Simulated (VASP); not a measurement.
# MoS2 (P6_3/mmc) in VASP: notebook, part 2 of 2

VASP 6.6.1. The steps go on from the part before.

### 5 Single point, PBEsol (volume 16.188 Å^3 an atom, c/a of the conventional cell 3.8582)

File INCAR:

```
SYSTEM = MoS2
ALGO     = Normal         ! electronic algorithm
EDIFF    = 1E-6           ! SCF threshold, eV
ENCUT    = 520            ! plane-wave cutoff, eV
GGA      = PS             ! functional
ISIF     = 2              ! what is computed and relaxed
ISMEAR   = 1              ! smearing method
LASPH    = .True.         ! aspherical terms in the spheres
LCHARG   = .False.        ! write CHGCAR
LREAL    = .False.        ! projectors in reciprocal space
LWAVE    = .False.        ! write WAVECAR
NBANDS   = 35             ! bands
NELM     = 100            ! most SCF steps
PREC     = Accurate       ! precision mode
SIGMA    = 0.0991         ! smearing width, eV
```

File KPOINTS:

```
k-points
0
Gamma
  12 12 4
  0 0 0
```

File POSCAR:

```
MoS2
1.0
    3.0747491673      0.0000000000      0.0000000000
   -1.5373745837      2.6628108892      0.0000000000
    0.0000000000      0.0000000000     11.8629972374
Mo S
2 4
Direct
    0.3333333333      0.6666666667      0.2500000000
    0.6666666667      0.3333333333      0.7500000000
    0.3333333333      0.6666666667      0.6259932117
    0.6666666667      0.3333333333      0.1259932117
    0.3333333333      0.6666666667      0.8740067883
    0.6666666667      0.3333333333      0.3740067883
```

Potentials or basis: VASP PAW PBE potentials, release 64 (Mo_sv, S).

The run is started by

```sh
$ cat potpaw_PBE.64/Mo_sv/POTCAR potpaw_PBE.64/S/POTCAR > POTCAR
$ mpirun -np 1 vasp_std > vasp.out
```

OUTCAR:

```text
SYSTEM = MoS2
   EDIFF = 1E-6
   ENCUT = 520
   GGA = PS
   ISIF = 2
   ISMEAR = 1
   LASPH = .True.
   LREAL = .False.
   NELM = 100
   PREC = Accurate

 ion  position               nearest neighbor table
   1  0.333  0.667  0.250-   4 2.31   6 2.31   4 2.31   6 2.31   4 2.31   6 2.31
   2  0.667  0.333  0.750-   3 2.31   5 2.31   3 2.31   5 2.31   3 2.31   5 2.31
   3  0.333  0.667  0.626-   2 2.31   2 2.31   2 2.31
   4  0.667  0.333  0.126-   1 2.31   1 2.31   1 2.31
   5  0.333  0.667  0.874-   2 2.31   2 2.31   2 2.31
   6  0.667  0.333  0.374-   1 2.31   1 2.31   1 2.31

  LATTYP: Found a hexagonal cell.
 ALAT       =     3.0747491673
 C/A-ratio  =     3.8582000000

  Lattice vectors:

 A1 = (   3.0747491673,   0.0000000000,   0.0000000000)
 A2 = (  -1.5373745837,   2.6628108892,   0.0000000000)
 A3 = (   0.0000000000,   0.0000000000,  11.8629972374)

Analysis of symmetry for initial positions (statically):
=====================================================================
 Subroutine PRICEL returns:
 Original cell was already a primitive cell.

 Routine SETGRP: Setting up the symmetry group for a
[... 175 lines left out ...]
  free energy    TOTEN  =       -46.25503288 eV

  energy without entropy =      -46.25506435  energy(sigma->0) =      -46.25504337

 E-fermi :   9.0743     XC(G=0): -11.4397

 val. band max:        9.0087982214   @ k =   0.0000   0.0000   0.0000
 cond. band min:       9.7011501833   @ k =   0.3333   0.3333   0.0000
 fundamental gap:      0.6923519619
 Fermi energy:         9.0743481190

 k-point     1 :       0.0000    0.0000    0.0000
  band No.  band energies     occupation
      1     -52.6214      2.00000
      2     -52.6214      2.00000
      3     -26.9322      2.00000
      4     -26.9320      2.00000
      5     -26.5935      2.00000
      6     -26.5935      2.00000
[... 901 lines left out ...]
     34      12.9290      0.00000
     35      15.5307      0.00000

 [... further k-points ...]
[... 5 lines left out ...]
  --------------------------------------------------------------------------------------
  -------------------------------------------------------------------------------------
  Total       10.1382793     10.1382793     15.5588398     -0.0000000      0.0000000      0.0000000
  in kB      167.2362374    167.2362374    256.6512270     -0.0000000      0.0000000      0.0000000
  external PRESSURE =     197.0412339 kB  Pullay stress =       0.0000000 kB

 VOLUME and BASIS-vectors are now :
 -----------------------------------------------------------------------------
  energy-cutoff  :      520.00
  volume of cell :       97.13
      direct lattice vectors                 reciprocal lattice vectors
     3.074749167  0.000000000  0.000000000     0.325229782  0.187771502  0.000000000
    -1.537374584  2.662810889  0.000000000     0.000000000  0.375543004  0.000000000
     0.000000000  0.000000000 11.862997237     0.000000000  0.000000000  0.084295729

 POSITION                                       TOTAL-FORCE (eV/Angst)
 -----------------------------------------------------------------------------------
     -0.00000      1.77521      2.96575         0.000000      0.000000      0.000000
      1.53737      0.88760      8.89725        -0.000000     -0.000000      0.000000
     -0.00000      1.77521      7.42616         0.000000     -0.000000     -2.485906
      1.53737      0.88760      1.49466         0.000000      0.000000     -2.485906
     -0.00000      1.77521     10.36834         0.000000     -0.000000      2.485906
      1.53737      0.88760      4.43684        -0.000000     -0.000000      2.485906
 -----------------------------------------------------------------------------------
    total drift:                               -0.000000      0.000000     -0.000000

  FREE ENERGIE OF THE ION-ELECTRON SYSTEM (eV)
  ---------------------------------------------------
  free  energy   TOTEN  =       -46.2550328777 eV

  energy  without entropy=      -46.2550643459  energy(sigma->0) =      -46.25504337
```

OSZICAR:

```text
N       E                     dE             d eps       ncg     rms          rms(c)
DAV:   1     0.462032294870E+03    0.46203E+03   -0.29482E+04  4206   0.143E+03
DAV:   2    -0.261445333671E+02   -0.48818E+03   -0.47236E+03  4752   0.381E+02
DAV:   3    -0.484230053693E+02   -0.22278E+02   -0.21900E+02  4875   0.762E+01
DAV:   4    -0.488283246070E+02   -0.40532E+00   -0.40420E+00  4747   0.105E+01
DAV:   5    -0.488355739075E+02   -0.72493E-02   -0.72473E-02  4745   0.139E+00    0.464E+01
DAV:   6    -0.466888702755E+02    0.21467E+01   -0.88973E+00  4367   0.196E+01    0.153E+01
DAV:   7    -0.464676703137E+02    0.22120E+00   -0.30462E+00  4172   0.108E+01    0.962E+00
DAV:   8    -0.462558722093E+02    0.21180E+00   -0.59844E-01  4251   0.525E+00    0.313E+00
DAV:   9    -0.462609625182E+02   -0.50903E-02   -0.64495E-02  4722   0.123E+00    0.147E+00
DAV:  10    -0.462553206328E+02    0.56419E-02   -0.31947E-02  4396   0.114E+00    0.368E-01
DAV:  11    -0.462550723455E+02    0.24829E-03   -0.25640E-03  4346   0.343E-01    0.844E-02
DAV:  12    -0.462550289285E+02    0.43417E-04   -0.19261E-04  4471   0.827E-02    0.586E-02
DAV:  13    -0.462550331633E+02   -0.42348E-05   -0.60734E-05  4417   0.358E-02    0.445E-02
DAV:  14    -0.462550328777E+02    0.28559E-06   -0.20383E-06  3524   0.764E-03
   1 F= -.46255033E+02 E0= -.46255043E+02  d E =0.314682E-04
```

It took 2.2 min on 1 thread of Intel Xeon Platinum 8259CL at 2.50GHz (Skylake/Cascade Lake), shared host; peak memory 0.31 GiB.

Results:

```
Free energy            : -46.2550 eV
Pressure               : 19.7 GPa
Largest force          : 2.486 eV/Å
Band gap on the k mesh : 0.69 eV, indirect (least direct gap 1.76 eV)
```

Forces in eV/Å, atoms in the order of the input:
```
Mo   0.000  0.000  0.000
Mo   0.000  0.000  0.000
S    0.000  0.000 -2.486
S    0.000  0.000 -2.486
S    0.000  0.000  2.486
S    0.000  0.000  2.486
```

Caveat: the PAW data sets were made with another functional, which shifts forces and pressure a little; this functional lacks dispersion, which binds the layers, so the pressure and a relaxed spacing across them are unreliable. A k mesh can miss the band edges.

### 6 Single point, PBEsol (volume 16.188 Å^3 an atom, c/a of the conventional cell 4.4628)

File INCAR:

```
SYSTEM = MoS2
  PREC = Accurate
  ENCUT = 520
  EDIFF = 1E-7
  ISMEAR = 1
  SIGMA = 0.165
  LREAL = .FALSE.
  LASPH = .TRUE.
  NELM = 100
  ALGO = Normal
  ISIF = 2
  LWAVE = .FALSE.
  LCHARG = .TRUE.
  GGA = PS
  LELF = .TRUE.
  LVHAR = .TRUE.
  NBANDS = 35
```

File KPOINTS:

```
Automatic mesh
0
G
  12 12 4
  0 0 0
```

Changes to POSCAR since step 5:

```diff
@@ -2,5 +2,5 @@
 1.0
-    3.0747491673      0.0000000000      0.0000000000
-   -1.5373745837      2.6628108892      0.0000000000
-    0.0000000000      0.0000000000     11.8629972374
+    2.9291085285      0.0000000000      0.0000000000
+   -1.4645542643      2.5366823961      0.0000000000
+    0.0000000000      0.0000000000     13.0720255409
 Mo S
```

Potentials or basis: VASP PAW PBE potentials, release 64 (Mo_sv, S).

The run is started by

```sh
$ cat potpaw_PBE.64/Mo_sv/POTCAR potpaw_PBE.64/S/POTCAR > POTCAR
$ mpirun -np 1 vasp_std > vasp.out
```

It took 2.9 min on 1 thread of Intel Xeon Platinum 8259CL at 2.50GHz (Skylake/Cascade Lake), shared host; peak memory 0.32 GiB.

Results (log left out):

```yaml
Free_energy: -45.9117 eV
Pressure: 18.2 GPa
Largest_force: 0.398 eV/Å
Band_gap_on_the_k_mesh: 1.13 eV, indirect (least direct gap 1.89 eV)
```

Forces in eV/Å, atoms in the order of the input:
```
Mo   0.000  0.000  0.000
Mo   0.000  0.000  0.000
S    0.000  0.000 -0.398
S    0.000  0.000 -0.398
S    0.000  0.000  0.398
S    0.000  0.000  0.398
```

Stress tensor (GPa, compression positive):
```
25.32  0.00  0.00
 0.00 25.32  0.00
 0.00  0.00  4.03
```

Levels at points of the mesh, in eV from the valence-band top:
```csv
k point,band 22,band 23,band 24,band 25,band 26,band 27,band 28,band 29,band 30,band 31
"(0.00, 0.00, 0.00)",-0.92,-0.92,-0.90,-0.90,-0.39,3.47,3.47,3.49,3.49,3.55
"(0.50, 0.00, 0.00)",-2.62,-0.95,-0.86,-0.41,-0.30,2.98,3.31,3.33,3.42,3.62
"(0.00, 0.00, 0.50)",-0.91,-0.91,-0.91,-0.74,-0.74,3.48,3.48,3.48,3.48,3.60
"(0.50, 0.00, 0.50)",-2.69,-0.91,-0.91,-0.36,-0.36,3.20,3.20,3.32,3.32,3.94
```

Caveat: the PAW data sets were made with another functional, which shifts forces and pressure a little; this functional lacks dispersion, which binds the layers, so the pressure and a relaxed spacing across them are unreliable.

### 7 The runs side by side

| cell | smearing | gap on the mesh (eV) | pressure (GPa) | largest force (eV/Å) |
| --- | --- | --- | --- | --- |
| a = 3.180, b = 3.180, c = 12.269 Å, angles 90.0, 90.0, 120.0°, 6 atoms | methfessel-paxton 0.105 eV | 0.72 | 0.4 | 0.47 |
| a = 3.001, b = 3.001, c = 12.453 Å, angles 90.0, 90.0, 120.0°, 6 atoms | methfessel-paxton 0.165 eV | 1.11 | 18.8 | 1.44 |
| a = 2.859, b = 2.859, c = 13.722 Å, angles 90.0, 90.0, 120.0°, 6 atoms | methfessel-paxton 0.107 eV | 0.76 | 17.9 | 0.61 |
| a = 3.075, b = 3.075, c = 11.863 Å, angles 90.0, 90.0, 120.0°, 6 atoms | methfessel-paxton 0.0991 eV | 0.69 | 19.7 | 2.49 |
| a = 2.929, b = 2.929, c = 13.072 Å, angles 90.0, 90.0, 120.0°, 6 atoms | methfessel-paxton 0.165 eV | 1.13 | 18.2 | 0.40 |

Alike in all rows: task single point; level PBEsol; potentials or basis VASP PAW PBE potentials, release 64 (Mo_sv, S); no spin polarisation; k mesh 12 × 12 × 4; cutoff (eV) 520.

Caveats: the PAW data sets were made with another functional, which shifts forces and pressure a little; this functional lacks dispersion, which binds the layers, so the pressure and a relaxed spacing across them are unreliable.

Absolute energies hang on the potentials; compare differences alone.
